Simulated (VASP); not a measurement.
# GaAg3 (Pm-3m) in VASP: notebook

GaAg3 is run at these levels: PBEsol, BLYP, LDA; tasks: single point.

Everything below comes from runs of VASP 6.6.1. Logs are shortened: lines on timing, memory, paths and dates and some standing lists are left out, and cuts for length are marked.

**1. The cell of the first run**

It takes space group Pm-3m (No. 221, cubic). The conventional cell has a = 4.081 Å, b = 4.081 Å, c = 4.081 Å, α = 90.00°, β = 90.00°, γ = 90.00°. Ga (site symmetry m-3m) has 12 Ag at 2.89 Å within 3.8 Å. Ag (site symmetry 4/mmm) has 4 Ga at 2.89 Å and 8 Ag at 2.89 Å within 3.8 Å.

**2. Single point, PBEsol**

INCAR reads:

```
SYSTEM = GaAg3
PREC     = Accurate       ! precision mode
ENCUT    = 520            ! plane-wave cutoff, eV
EDIFF    = 1E-7           ! SCF threshold, eV
ISMEAR   = -1             ! smearing method
SIGMA    = 0.1            ! smearing width, eV
LREAL    = .False.        ! projectors in reciprocal space
LASPH    = .True.         ! aspherical terms in the spheres
NELM     = 100            ! most SCF steps
ALGO     = Normal         ! electronic algorithm
ISIF     = 2              ! what is computed and relaxed
LWAVE    = .False.        ! write WAVECAR
LCHARG   = .False.        ! write CHGCAR
GGA      = PS             ! functional
NBANDS   = 31             ! bands
```

KPOINTS reads:

```
Automatic mesh
0
Gamma
  6 6 6
  0 0 0
```

POSCAR reads:

```
GaAg3
1.0
    4.0812950000      0.0000000000      0.0000000000
    0.0000000000      4.0812950000      0.0000000000
    0.0000000000      0.0000000000      4.0812950000
Ga Ag
1 3
Direct
    0.0000000000      0.0000000000      0.0000000000
    0.5000000000      0.0000000000      0.5000000000
    0.0000000000      0.5000000000      0.5000000000
    0.5000000000      0.5000000000      0.0000000000
```

Potentials or basis: VASP PAW PBE potentials, release 64 (Ga_d, Ag).

Launch:

```bash
$ cat potpaw_PBE.64/Ga_d/POTCAR potpaw_PBE.64/Ag/POTCAR > POTCAR
$ mpirun -np 1 vasp_std > vasp.out
```

OUTCAR:

```text
SYSTEM = GaAg3
   PREC = Accurate
   ENCUT = 520
   EDIFF = 1E-7
   ISMEAR = -1
   LREAL = .False.
   LASPH = .True.
   NELM = 100
   ISIF = 2
   GGA = PS

 ion  position               nearest neighbor table
   1  0.000  0.000  0.000-   2 2.89   3 2.89   4 2.89   2 2.89   3 2.89   3 2.89   4 2.89   3 2.89
                             2 2.89   4 2.89   2 2.89   4 2.89
   2  0.500  0.000  0.500-   1 2.89   3 2.89   4 2.89   1 2.89   4 2.89   3 2.89   4 2.89   4 2.89
                             1 2.89   3 2.89   1 2.89   3 2.89
   3  0.000  0.500  0.500-   1 2.89   2 2.89   4 2.89   1 2.89   4 2.89   1 2.89   2 2.89   1 2.89
                             2 2.89   4 2.89   4 2.89   2 2.89
   4  0.500  0.500  0.000-   1 2.89   2 2.89   3 2.89   2 2.89   3 2.89   1 2.89   2 2.89   2 2.89
                             1 2.89   3 2.89   3 2.89   1 2.89

  LATTYP: Found a simple cubic cell.
 ALAT       =     4.0812950000

  Lattice vectors:

 A1 = (   4.0812950000,   0.0000000000,   0.0000000000)
 A2 = (   0.0000000000,   4.0812950000,   0.0000000000)
 A3 = (   0.0000000000,   0.0000000000,   4.0812950000)

Analysis of symmetry for initial positions (statically):
=====================================================================
 Subroutine PRICEL returns:
 Original cell was already a primitive cell.

 Routine SETGRP: Setting up the symmetry group for a
 simple cubic supercell.

 Subroutine GETGRP returns: Found 48 space group operations
 (whereof 48 operations were pure point group operations)
 out of a pool of 48 trial point group operations.

The static configuration has the point symmetry O_h .

Analysis of symmetry for dynamics (positions and initial velocities):
=====================================================================
 Subroutine PRICEL returns:
 Original cell was already a primitive cell.

 Routine SETGRP: Setting up the symmetry group for a
 simple cubic supercell.

 Subroutine GETGRP returns: Found 48 space group operations
 (whereof 48 operations were pure point group operations)
 out of a pool of 48 trial point group operations.

The dynamic configuration has the point symmetry O_h .

 Subroutine INISYM returns: Found 48 space group operations
 (whereof 48 operations are pure point group operations),
 and found     1 'primitive' translations

----------------------------------------------------------------------------------------

                                     Primitive cell

  volume of cell :      67.9820

  direct lattice vectors                    reciprocal lattice vectors
     4.081295000  0.000000000  0.000000000     0.245020269  0.000000000  0.000000000
     0.000000000  4.081295000  0.000000000     0.000000000  0.245020269  0.000000000
     0.000000000  0.000000000  4.081295000     0.000000000  0.000000000  0.245020269

  length of vectors
     4.081295000  4.081295000  4.081295000     0.245020269  0.245020269  0.245020269

  position of ions in fractional coordinates (direct lattice)
     0.000000000  0.000000000  0.000000000
     0.500000000  0.000000000  0.500000000
     0.000000000  0.500000000  0.500000000
     0.500000000  0.500000000  0.000000000

  ion indices of the primitive-cell ions
   primitive index   ion index
                 1           1
                 2           2
                 3           3
                 4           4

----------------------------------------------------------------------------------------

 KPOINTS: Automatic mesh

Automatic generation of k-mesh.
 Grid dimensions read from file:
 generate k-points for:    6    6    6

 Generating k-lattice:

  Cartesian coordinates                     Fractional coordinates (reciprocal lattice)
     0.040836712  0.000000000  0.000000000     0.166666667  0.000000000  0.000000000
     0.000000000  0.040836712  0.000000000     0.000000000  0.166666667  0.000000000
     0.000000000  0.000000000  0.040836712     0.000000000  0.000000000  0.166666667

  Length of vectors
     0.040836712  0.040836712  0.040836712

  Shift w.r.t. Gamma in fractional coordinates (k-lattice)
     0.000000000  0.000000000  0.000000000

 Subroutine IBZKPT returns following result:
 ===========================================

 Found     20 irreducible k-points:

 Following reciprocal coordinates:
            Coordinates               Weight
  0.000000  0.000000  0.000000      1.000000
  0.166667  0.000000  0.000000      6.000000
  0.333333  0.000000  0.000000      6.000000
  0.500000  0.000000  0.000000      3.000000
  0.166667  0.166667  0.000000     12.000000
  0.333333  0.166667  0.000000     24.000000
[... 12 lines left out ...]
  0.500000  0.500000  0.333333      6.000000
  0.500000  0.500000  0.500000      1.000000
   k-points           NKPTS =     20   k-points in BZ     NKDIM =     20   number of bands    NBANDS=     31
   number of dos      NEDOS =    301   number of ions     NIONS =      4
   total plane-waves  NPLWV =  27000
   dimension x,y,z NGX =    30 NGY =   30 NGZ =   30
   dimension x,y,z NGXF=    60 NGYF=   60 NGZF=   60
   ions per type =               1   3
   NGX,Y,Z   is equivalent  to a cutoff of  12.22, 12.22, 12.22 a.u.
   NGXF,Y,Z  is equivalent  to a cutoff of  24.44, 24.44, 24.44 a.u.
 SYSTEM =  GaAg3
   PREC   = accura    normal or accurate (medium, high low for compatibility)
   ISTART =      0    job   : 0-new  1-cont  2-samecut
   ICHARG =      2    charge: 1-file 2-atom 10-const
   ISPIN  =      1    spin polarized calculation?
   LNONCOLLINEAR =      F non collinear calculations
   LSORBIT =      F    spin-orbit coupling
   LASPH  =      T    aspherical Exc in radial PAW
   ENCUT  =  520.0 eV  38.22 Ry    6.18 a.u.   7.59  7.59  7.59*2*pi/ulx,y,z
   NELM   =    100;   NELMIN=  2; NELMDL= -5     # of ELM steps
   EDIFF  = 0.1E-06   stopping-criterion for ELM
   LREAL  =      F    real-space projection
   EDIFFG = 0.1E-05   stopping-criterion for IOM
   NSW    =      0    number of steps for IOM
   IBRION =     -1    ionic relax: 0-MD 1-quasi-New 2-CG
   NFREE  =      0    steps in history (QN), initial steepest desc. (CG)
   ISIF   =      2    stress and relaxation
   ISYM   =      2    0-nonsym 1-usesym 2-fastsym
   POTIM  = 0.5000    time-step for ionic-motion
   TEBEG  =    0.0;   TEEND  =   0.0 temperature during run
   PSTRESS=    0.0 pullay stress
   NELECT =      46.0000    total number of electrons
   NUPDOWN=      -1.0000    fix difference up-down
   EMIN   =  10.00;   EMAX   =-10.00  energy-range for DOS
   EFERMI =   0.00;   METHOD = LEGACY
   ISMEAR =    -1;   SIGMA  =   0.10  broadening in eV -4-tet -1-fermi 0-gaus
   EFERMI_NEDOS =   21; number of points for ismear=-14 and -15
   IALGO  =     38    algorithm
   IMIX   =      4    mixing-type and parameters
     AMIX     =   0.40;   BMIX     =  1.00
     AMIX_MAG =   1.60;   BMIX_MAG =  1.00
  volume/ion in A,a.u.               =      17.00       114.69
  Fermi-wavevector in a.u.,A,eV,Ry     =   1.437241  2.715991 28.105015  2.065660
  Thomas-Fermi vector in A             =   2.556340
   LORBIT       =      0    0 simple, 1 ext, 2 COOP (PROOUT), +10 PAW based schemes
   GGA     = PS    functional components
   LHFCALC =     F    Hartree Fock is set to
   AEXX    =    0.0000 exact exchange contribution
   IVDW    =     0    specifies the selected vdW correction
   LEPSILON=     F    determine dielectric tensor
   LRPA    =     F    only Hartree local field effects (RPA)
 non-spin polarized calculation
  energy-cutoff  :      520.00
  volume of cell :       67.98
 maximum number of plane-waves:      1856
   NGX = 15   NGY = 15   NGZ = 15

 number of electron      46.0000025 magnetization

 Free energy of the ion-electron system (eV)
  ---------------------------------------------------
  ext. energy  EPLUGINS =         0.00000000
  ---------------------------------------------------
  free energy    TOTEN  =       -13.35254122 eV

  energy without entropy =      -13.29033227  energy(sigma->0) =      -13.32143675

 E-fermi :   8.0529     XC(G=0): -12.2583

 val. band max:        8.0326557778   @ k =   0.5000   0.3333   0.1667
 cond. band min:       8.0782077916   @ k =   0.3333   0.1667   0.0000
 fundamental gap:      0.0455520138
 Fermi energy:         8.0529314770

 k-point     1 :       0.0000    0.0000    0.0000
  band No.  band energies     occupation
      1      -6.9993      2.00000
      2      -6.9993      2.00000
      3      -6.9890      2.00000
      4      -6.9890      2.00000
      5      -6.9890      2.00000
      6      -1.5109      2.00000
[... 23 lines left out ...]
     30      15.8710      0.00000
     31      18.3629      0.00000

 k-point     2 :       0.1667    0.0000    0.0000
  band No.  band energies     occupation
      1      -6.9970      2.00000
      2      -6.9920      2.00000
      3      -6.9883      2.00000
      4      -6.9871      2.00000
      5      -6.9871      2.00000
      6      -1.2530      2.00000
[... 23 lines left out ...]
     30      15.6660      0.00000
     31      17.2147      0.00000

 k-point     3 :       0.3333    0.0000    0.0000
  band No.  band energies     occupation
      1      -6.9924      2.00000
      2      -6.9870      2.00000
      3      -6.9833      2.00000
      4      -6.9833      2.00000
      5      -6.9774      2.00000
      6      -0.5379      2.00000
[... 23 lines left out ...]
     30      15.5626      0.00000
     31      17.9116      0.00000

 k-point     4 :       0.5000    0.0000    0.0000
  band No.  band energies     occupation
      1      -6.9901      2.00000
      2      -6.9864      2.00000
      3      -6.9814      2.00000
      4      -6.9814      2.00000
      5      -6.9701      2.00000
      6       0.1346      2.00000
[... 23 lines left out ...]
     30      14.6830      0.00000
     31      20.2818      0.00000

 k-point     5 :       0.1667    0.1667    0.0000
  band No.  band energies     occupation
      1      -6.9936      2.00000
      2      -6.9873      2.00000
      3      -6.9870      2.00000
      4      -6.9862      2.00000
      5      -6.9858      2.00000
      6      -1.0056      2.00000
[... 23 lines left out ...]
     30      16.6403      0.00000
     31      16.6709      0.00000
[... 406 lines left out ...]
     30      18.5915      0.00000
     31      18.5915      0.00000

 k-point    18 :       0.5000    0.3333    0.3333
  band No.  band energies     occupation
      1      -6.9955      2.00000
      2      -6.9950      2.00000
      3      -6.9926      2.00000
      4      -6.9657      2.00000
      5      -6.9595      2.00000
      6       0.2437      2.00000
[... 23 lines left out ...]
     30      19.0039      0.00000
     31      20.1339      0.00000

 k-point    19 :       0.5000    0.5000    0.3333
  band No.  band energies     occupation
      1      -6.9999      2.00000
      2      -6.9957      2.00000
      3      -6.9957      2.00000
      4      -6.9636      2.00000
      5      -6.9573      2.00000
      6       0.1533      2.00000
[... 23 lines left out ...]
     30      20.7408      0.00000
     31      20.7408      0.00000

 k-point    20 :       0.5000    0.5000    0.5000
  band No.  band energies     occupation
      1      -7.0005      2.00000
      2      -7.0005      2.00000
      3      -7.0005      2.00000
      4      -6.9585      2.00000
      5      -6.9585      2.00000
      6       0.0249      2.00000
[... 23 lines left out ...]
     30      21.0374      0.00000
     31      21.0374      0.00000

------------------------ aborting loop because EDIFF is reached ----------------------------------------

  FORCE on cell =-STRESS in cart. coord.  units (eV):
  Direction    XX          YY          ZZ          XY          YZ          ZX
  --------------------------------------------------------------------------------------
  -------------------------------------------------------------------------------------
  Total       -1.6041620     -1.6041620     -1.6041620     -0.0000000      0.0000000      0.0000000
  in kB      -37.8063594    -37.8063594    -37.8063594     -0.0000000      0.0000000      0.0000000
  external PRESSURE =     -37.8063594 kB  Pullay stress =       0.0000000 kB

 VOLUME and BASIS-vectors are now :
 -----------------------------------------------------------------------------
  energy-cutoff  :      520.00
  volume of cell :       67.98
      direct lattice vectors                 reciprocal lattice vectors
     4.081295000  0.000000000  0.000000000     0.245020269  0.000000000  0.000000000
     0.000000000  4.081295000  0.000000000     0.000000000  0.245020269  0.000000000
     0.000000000  0.000000000  4.081295000     0.000000000  0.000000000  0.245020269

 POSITION                                       TOTAL-FORCE (eV/Angst)
 -----------------------------------------------------------------------------------
      0.00000      0.00000      0.00000         0.000000      0.000000      0.000000
      2.04065      0.00000      2.04065         0.000000      0.000000      0.000000
      0.00000      2.04065      2.04065         0.000000      0.000000      0.000000
      2.04065      2.04065      0.00000         0.000000      0.000000      0.000000
 -----------------------------------------------------------------------------------
    total drift:                                0.000000      0.000000     -0.000000

  FREE ENERGIE OF THE ION-ELECTRON SYSTEM (eV)
  ---------------------------------------------------
  free  energy   TOTEN  =       -13.3525412238 eV

  energy  without entropy=      -13.2903322671  energy(sigma->0) =      -13.32143675
```

It took 71 s on 1 thread of AMD EPYC 7R13, shared host; peak memory 0.16 GiB.

What came out:

* Free energy: -13.3525 eV
* Pressure: -3.8 GPa
* Band gap on the k mesh: zero (bands 23 and 24 overlap by 4.14 eV)

Levels at points of the mesh, in eV from the Fermi level:
```csv
k point,band 20,band 21,band 22,band 23,band 24,band 25,band 26,band 27
"(0.00, 0.00, 0.00)",-3.09,-3.09,-0.28,-0.28,-0.28,1.99,5.08,5.08
"(0.50, 0.00, 0.00)",-4.13,-3.72,-3.08,2.56,3.05,3.05,4.47,4.47
"(0.50, 0.50, 0.00)",-4.09,-3.27,-2.58,-1.50,-1.50,4.86,4.97,7.10
"(0.50, 0.50, 0.50)",-3.31,-2.32,-2.32,-2.32,-1.15,-0.74,2.25,2.25
```

Caveat: the cell stands under tension; the PAW data sets were made with another functional, which shifts forces and pressure a little.

[end of part 1 of 2]
